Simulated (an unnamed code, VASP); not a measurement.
**HfS2: VASP beside the unnamed code**

One calculation is typed for both programs; each brings its own data sets. How far apart do they land? The cell is taken from a series of runs on this material, whose earlier steps may have relaxed, scaled, displaced or heated it; both programs get it as it stands.

Method: plane waves, with VASP 6.6.1 beside it; PBEsol with D3(BJ), in the unnamed code.

## (1) Set-up

The structure is trigonal, space group P-3m1 (No. 164). Conventional cell: a = 3.583 Å, b = 3.583 Å, c = 5.797 Å, α = 90.00°, β = 90.00°, γ = 120.00°. S has 3 Hf at 2.53 Å nearest. Hf has 6 S at 2.53 Å nearest. Farther neighbours and most contacts between anions are not listed.

Coordinates:

```cif
data_structure
_symmetry_space_group_name_H-M 'P 1'
_symmetry_Int_Tables_number 1
_cell_length_a 3.5825
_cell_length_b 3.5825
_cell_length_c 5.7965
_cell_angle_alpha 90.000
_cell_angle_beta 90.000
_cell_angle_gamma 120.000
_cell_volume 64.43
loop_
_atom_site_label
_atom_site_type_symbol
_atom_site_fract_x
_atom_site_fract_y
_atom_site_fract_z
_atom_site_occupancy
S1 S 0.66667 0.33333 0.74938 1
S2 S 0.33333 0.66667 0.25062 1
Hf3 Hf 0.00000 0.00000 0.00000 1
```

## (2) VASP: zone-centre phonons, PBEsol with D3(BJ)

Second derivatives magnify differences that forces hide, and they need a tight electronic threshold.

Lines of VASP's logs that name or quote its potential files are left out.

Input file INCAR:

```
SYSTEM = HfS2
PREC = Accurate
ENCUT = 500
EDIFF = 1E-08
NELM = 120
ISMEAR = 0
SIGMA = 0.01
LREAL = .FALSE.
ALGO = Normal
GGA = PS
IVDW = 12
NBANDS = 17
LASPH = .TRUE.
LORBIT = 11
LWAVE = .FALSE.
LCHARG = .FALSE.
ISIF = 2
IBRION = 6
NFREE = 2
POTIM = 0.015
NSW = 1
GGA_COMPAT = .FALSE.
EFERMI = MIDGAP
KPAR = 2
```

Input file POSCAR:

```
HfS2
1.0
    3.5825193874      0.0000000000      0.0000000000
   -1.7912596937      3.1025527991      0.0000000000
    0.0000000000      0.0000000000      5.7965244289
S Hf
2 1
Direct
    0.6666666667      0.3333333333      0.7493783395
    0.3333333333      0.6666666667      0.2506216605
    0.0000000000      0.0000000000      0.0000000000
```

Input file KPOINTS:

```
Automatic mesh
0
Gamma
15 15 8
0 0 0
```

Potentials, in the order of the species: S and Hf_pv (PBE family, release 64).

Run with:

```
$ mpirun -np 2 vasp_std
```

Numbers of over 12 decimals in the logs are rounded to 6 here.

The log of the run:

```text
[banner, memory and clock lines left out]
running    2 mpi-ranks, on    1 nodes
 distrk:  each k-point on    1 cores,    2 groups
 distr:  one band on    1 cores,    1 groups

 POSCAR found type information on POSCAR S Hf
 POSCAR found :  2 types and       3 ions
|                                                                             |
|               ----> ADVICE to this user running VASP <----                  |
|                                                                             |
|     You enforced a specific xc type in the INCAR file but a different       |
|     [... a line on the potential file left out ...]
|     I HOPE YOU KNOW WHAT YOU ARE DOING!                                     |
|                                                                             |

 LDA part: xc-table for (Slater+PW92), standard interpolation
 POSCAR, INCAR and KPOINTS ok, starting setup
 FFT: planning ... GRIDC
 FFT: planning ... GRID_SOFT
 FFT: planning ... GRID
 WAVECAR not read
 entering main loop
       N       E                     dE             d eps       ncg     rms          rms(c)
DAV:   1     0.891670385819E+02    0.89167E+02   -0.10827E+04  6528   0.112E+03
DAV:   2    -0.205781393648E+02   -0.10975E+03   -0.10707E+03  8581   0.240E+02
DAV:   3    -0.256062833486E+02   -0.50281E+01   -0.50136E+01  8753   0.452E+01
DAV:   4    -0.256643411971E+02   -0.58058E-01   -0.58028E-01  9099   0.565E+00
DAV:   5    -0.256654790809E+02   -0.11379E-02   -0.11376E-02  9144   0.732E-01    0.525E+01
DAV:   6    -0.241818123815E+02    0.14837E+01   -0.40767E+00  7673   0.982E+00    0.380E+01
DAV:   7    -0.241241628455E+02    0.57650E-01   -0.16005E+00  8866   0.735E+00    0.313E+00
DAV:   8    -0.240660379682E+02    0.58125E-01   -0.25117E-01  7894   0.295E+00    0.192E+00
DAV:   9    -0.240627393751E+02    0.32986E-02   -0.30526E-02  8623   0.102E+00    0.671E-01
DAV:  10    -0.240628525221E+02   -0.11315E-03   -0.27933E-03  8260   0.290E-01    0.309E-01
DAV:  11    -0.240628978785E+02   -0.45356E-04   -0.21633E-04  8759   0.938E-02    0.298E-01
DAV:  12    -0.240628722785E+02    0.25600E-04   -0.86034E-05  7682   0.512E-02    0.263E-02
DAV:  13    -0.240628736817E+02   -0.14032E-05   -0.63603E-06  8945   0.155E-02    0.383E-03
DAV:  14    -0.240628737428E+02   -0.61116E-07   -0.25783E-07  8501   0.305E-03    0.376E-03
DAV:  15    -0.240628737451E+02   -0.22771E-08   -0.65953E-08  8752   0.160E-03
   1 F= -.25013427E+02 E0= -.25013427E+02  d E =0.000000E+00
[... from here on, the cycles between the ionic steps are left out ...]
   2 F= -.25012873E+02 E0= -.25012873E+02  d E =0.000000E+00
   3 F= -.25012873E+02 E0= -.25012873E+02  d E =0.000000E+00
   4 F= -.25013064E+02 E0= -.25013064E+02  d E =0.000000E+00
   5 F= -.25011444E+02 E0= -.25011444E+02  d E =0.000000E+00
   6 F= -.25012975E+02 E0= -.25012975E+02  d E =0.000000E+00
   7 F= -.25012975E+02 E0= -.25012975E+02  d E =0.000000E+00
   8 F= -.25011591E+02 E0= -.25011591E+02  d E =0.000000E+00
 Finite differences progress:
  Degree of freedom:   4/  4
  Displacement:        1/  2
  Total:               7/  8
 bond charge predicted
       N       E                     dE             d eps       ncg     rms          rms(c)
DAV:   1    -0.240486131804E+02    0.12425E-01   -0.26291E+00  6536   0.125E+01    0.976E-01
DAV:   2    -0.240612778991E+02   -0.12665E-01   -0.14853E-01  7977   0.267E+00    0.421E-01
DAV:   3    -0.240611928001E+02    0.85099E-04   -0.21451E-03  8632   0.388E-01    0.237E-01
DAV:   4    -0.240610618294E+02    0.13097E-03   -0.35864E-04  9168   0.108E-01    0.127E-01
DAV:   5    -0.240610378877E+02    0.23942E-04   -0.90024E-05  8248   0.674E-02    0.607E-02
DAV:   6    -0.240610383061E+02   -0.41836E-06   -0.83865E-06  8934   0.199E-02    0.341E-02
DAV:   7    -0.240610387364E+02   -0.43038E-06   -0.85847E-06  7045   0.146E-02    0.159E-02
DAV:   8    -0.240610383599E+02    0.37658E-06   -0.14403E-06  7139   0.664E-03    0.586E-03
DAV:   9    -0.240610383778E+02   -0.17900E-07   -0.22771E-07  8618   0.256E-03    0.295E-03
DAV:  10    -0.240610383794E+02   -0.16371E-08   -0.65045E-09  4382   0.576E-04
   9 F= -.25011591E+02 E0= -.25011591E+02  d E =0.000000E+00
 Finite differences progress:
  Degree of freedom:   4/  4
  Displacement:        2/  2
  Total:               8/  8
```

Hardware: 2 MPI ranks of Intel Xeon Platinum 8259CL at 2.50GHz (Skylake/Cascade Lake), shared host.

From OUTCAR (step 2):

```text
ion  position               nearest neighbor table
   1  0.667  0.333  0.749-   3 2.53   3 2.53   3 2.53
   2  0.333  0.667  0.251-   3 2.53   3 2.53   3 2.53
   3  0.000  0.000  0.000-   1 2.53   2 2.53   1 2.53   2 2.53   1 2.53   2 2.53

  LATTYP: Found a hexagonal cell.
 ALAT       =     3.5825193874
 C/A-ratio  =     1.6180022498

 Subroutine GETGRP returns: Found 12 space group operations
 (whereof 12 operations were pure point group operations)

The static configuration has the point symmetry D_3d.

 Found    192 irreducible k-points:

   k-points           NKPTS =    192   k-points in BZ     NKDIM =    192   number of bands    NBANDS=     17

   dimension x,y,z NGX =    28 NGY =   28 NGZ =   42
   dimension x,y,z NGXF=    56 NGYF=   56 NGZF=   84

   ENCUT  =  500.0 eV  36.75 Ry    6.06 a.u.   6.53  6.53 10.57*2*pi/ulx,y,z

   NELECT =      22.0000    total number of electrons

 k-points in reciprocal lattice and weights: Automatic mesh
   0.00000000  0.00000000  0.00000000       0.001
   0.06666667 -0.00000000  0.00000000       0.003
   0.13333333 -0.00000000  0.00000000       0.003
   0.20000000  0.00000000  0.00000000       0.003
   0.26666667 -0.00000000  0.00000000       0.003
   0.33333333 -0.00000000  0.00000000       0.003
   0.40000000  0.00000000  0.00000000       0.003
   0.46666667  0.00000000  0.00000000       0.003
   0.06666667  0.06666667  0.00000000       0.003
[...]
0.33333333  0.26666667  0.50000000       0.007
   0.33333333  0.33333333  0.50000000       0.001

 Edisp (eV)   -0.95055

 average (electrostatic) potential at core
       1 -87.0177       2 -86.9484       3 -38.4757

 E-fermi :   4.0580

 k-point     1 :       0.0000    0.0000    0.0000
  band No.  band energies     occupation
    ...
      7       0.7796      2.00000
      8       0.7796      2.00000
      9       3.5533      2.00000
     10       3.5533      2.00000
     11       3.6405      2.00000
     12       5.5120      0.00000
     13       5.5120      0.00000
     14       6.0412      0.00000
     15       8.9450      0.00000
     16       8.9450      0.00000
    ...

 k-point     2 :       0.0667   -0.0000    0.0000
  band No.  band energies     occupation
    ...
      7       0.7065      2.00000
      8       0.8088      2.00000
      9       3.1675      2.00000
     10       3.4000      2.00000
     11       3.6489      2.00000
     12       5.5424      0.00000
     13       5.6890      0.00000
     14       6.1237      0.00000
     15       8.6553      0.00000
     16       8.9379      0.00000
    ...

 k-point     3 :       0.1333   -0.0000    0.0000
  band No.  band energies     occupation
    ...
      7       0.5366      2.00000
      8       0.8873      2.00000
      9       2.3347      2.00000
     10       3.0714      2.00000
     11       3.5931      2.00000
     12       5.4446      0.00000
     13       6.0785      0.00000
     14       6.3720      0.00000
     15       8.5627      0.00000
     16       8.9601      0.00000
    ...

 Edisp (eV)   -0.95055

  Total      -0.95908    -0.95908    -0.93136     0.00000     0.00000     0.00000
  in kB     -23.85020   -23.85020   -23.16075     0.00000     0.00000     0.00000
  external pressure =      -23.62 kB  Pullay stress =        0.00 kB

  energy-cutoff  :      500.00
  volume of cell :       64.43
      direct lattice vectors                 reciprocal lattice vectors
     3.582519387  0.000000000  0.000000000     0.279133172  0.161157612  0.000000000
    -1.791259694  3.102552799  0.000000000     0.000000000  0.322315224  0.000000000
     0.000000000  0.000000000  5.796524429     0.000000000  0.000000000  0.172517172

 POSITION                                       TOTAL-FORCE (eV/Angst)
 -----------------------------------------------------------------------------------
      1.79126      1.03418      4.34379         0.000000      0.000000     -0.069109
     -0.00000      2.06837      1.45273         0.000000     -0.000000     -0.175752
      0.00000      0.00000     -0.01500        -0.000000      0.000000      0.244861
 -----------------------------------------------------------------------------------
    total drift:                                0.000002      0.000000      0.000062

  FREE ENERGIE OF THE ION-ELECTRON SYSTEM (eV)
  ---------------------------------------------------
  free  energy   TOTEN  =       -25.0115911990 eV

  energy  without entropy=      -25.0115911990  energy(sigma->0) =      -25.01159120

 Eigenvectors and eigenvalues of the dynamical matrix
 ----------------------------------------------------

   1 f  =    9.840030 THz    61.826731 2PiTHz  328.228067 cm-1    40.695075 meV
             X         Y         Z           dx          dy          dz
      1.791260  1.034184  4.343790    -0.000000   -0.000000    0.707107
     -0.000000  2.068369  1.452735     0.000000   -0.000000   -0.707107
      0.000000  0.000000  0.000000     0.000000    0.000000   -0.000000

   2 f  =    9.193490 THz    57.764402 2PiTHz  306.661822 cm-1    38.021203 meV
             X         Y         Z           dx          dy          dz
      1.791260  1.034184  4.343790     0.000000    0.000000   -0.606455
     -0.000000  2.068369  1.452735     0.000000    0.000000   -0.606455
      0.000000  0.000000  0.000000    -0.000000   -0.000000    0.514221

   3 f  =    7.738760 THz    48.624064 2PiTHz  258.137250 cm-1    32.004926 meV
             X         Y         Z           dx          dy          dz
      1.791260  1.034184  4.343790     0.000000    0.707107    0.000000
     -0.000000  2.068369  1.452735    -0.000000   -0.707107   -0.000000
      0.000000  0.000000  0.000000     0.000000    0.000000    0.000000

   4 f  =    7.738760 THz    48.624064 2PiTHz  258.137250 cm-1    32.004926 meV
             X         Y         Z           dx          dy          dz
      1.791260  1.034184  4.343790     0.707107   -0.000000    0.000000
     -0.000000  2.068369  1.452735    -0.707107    0.000000   -0.000000
      0.000000  0.000000  0.000000     0.000000    0.000000    0.000000

   5 f  =    4.558566 THz    28.642316 2PiTHz  152.057401 cm-1    18.852706 meV
             X         Y         Z           dx          dy          dz
      1.791260  1.034184  4.343790    -0.000002   -0.606187    0.000000
     -0.000000  2.068369  1.452735    -0.000002   -0.606187    0.000000
      0.000000  0.000000  0.000000     0.000002    0.514853    0.000000

   6 f  =    4.558566 THz    28.642316 2PiTHz  152.057401 cm-1    18.852706 meV
             X         Y         Z           dx          dy          dz
      1.791260  1.034184  4.343790     0.606187   -0.000002   -0.000000
     -0.000000  2.068369  1.452735     0.606187   -0.000002    0.000000
      0.000000  0.000000  0.000000    -0.514853    0.000002    0.000000

   7 f/i=    0.000988 THz     0.006208 2PiTHz    0.032959 cm-1     0.004086 meV
             X         Y         Z           dx          dy          dz
      1.791260  1.034184  4.343790    -0.000000    0.000000    0.363609
     -0.000000  2.068369  1.452735    -0.000000    0.000000    0.363609
      0.000000  0.000000  0.000000    -0.000000    0.000000    0.857657

   8 f/i=    0.003848 THz     0.024177 2PiTHz    0.128352 cm-1     0.015914 meV
             X         Y         Z           dx          dy          dz
      1.791260  1.034184  4.343790     0.030762   -0.362754    0.000000
     -0.000000  2.068369  1.452735     0.030762   -0.362754    0.000000
      0.000000  0.000000  0.000000     0.072439   -0.854212    0.000000

   9 f/i=    0.003848 THz     0.024177 2PiTHz    0.128352 cm-1     0.015914 meV
             X         Y         Z           dx          dy          dz
      1.791260  1.034184  4.343790    -0.362754   -0.030762    0.000000
     -0.000000  2.068369  1.452735    -0.362754   -0.030762    0.000000
      0.000000  0.000000  0.000000    -0.854212   -0.072439    0.000000

 ELASTIC MODULI CONTR FROM IONIC RELAXATION (kBar)
 Direction    XX          YY          ZZ          XY          YZ          ZX
 --------------------------------------------------------------------------------
 XX        -501.5364   -320.8644   -676.8333     -0.0000    263.6385      0.0000
 YY        -320.8644   -501.5364   -676.8333     -0.0000   -263.6385      0.0000
 ZZ        -676.8333   -676.8333  -1114.0635     -0.0000      0.0000      0.0000
 XY          -0.0000     -0.0000     -0.0000    -90.3360      0.0000    263.6384
 YZ         263.6385   -263.6385      0.0000      0.0000   -769.4082     -0.0000
 ZX           0.0000      0.0000      0.0000    263.6384     -0.0000   -769.4076
 --------------------------------------------------------------------------------

 total charge
# of ion       s       p       d       tot
------------------------------------------
    1        1.338   2.408   0.000   3.746
    2        1.338   2.408   0.000   3.746
    3        0.316   6.554   1.490   8.360
--------------------------------------------------
tot          2.991  11.370   1.490  15.852

[... 3 further parts left out ...]
```

CONTCAR:

```
HfS2
   1.00000000000000
     3.5825193874000001    0.0000000000000000    0.0000000000000000
    -1.7912596937000000    3.1025527991000001    0.0000000000000000
     0.0000000000000000    0.0000000000000000    5.7965244288999997
  S               Hf
     2     1
Direct
     0.6666666667000030    0.3333333332999970    0.7493783394999980
     0.3333333332999970    0.6666666667000030    0.2506216605000020
     0.0000000000000000    0.0000000000000000   -0.0025877575750762
```

Levels, forces or a CONTCAR printed for this step are those of its last displaced cell, not of the structure at rest.

[end of part 1 of 2]

[Lines on the potential files, build, host, timing and source positions are cut from VASP's logs without a mark.]

[Logs are printed without paths, hosts, clocks, repeated set-up lines and the standing remarks that a program may print on its own settings, such as how far it seeks lower states.]

[Hosts, paths, dates, database ids (printed as entryN), source tags and the programs' standing remarks are cut or masked in the printed files.]

[VASP runs that did not converge can be left out without a line of their own.]
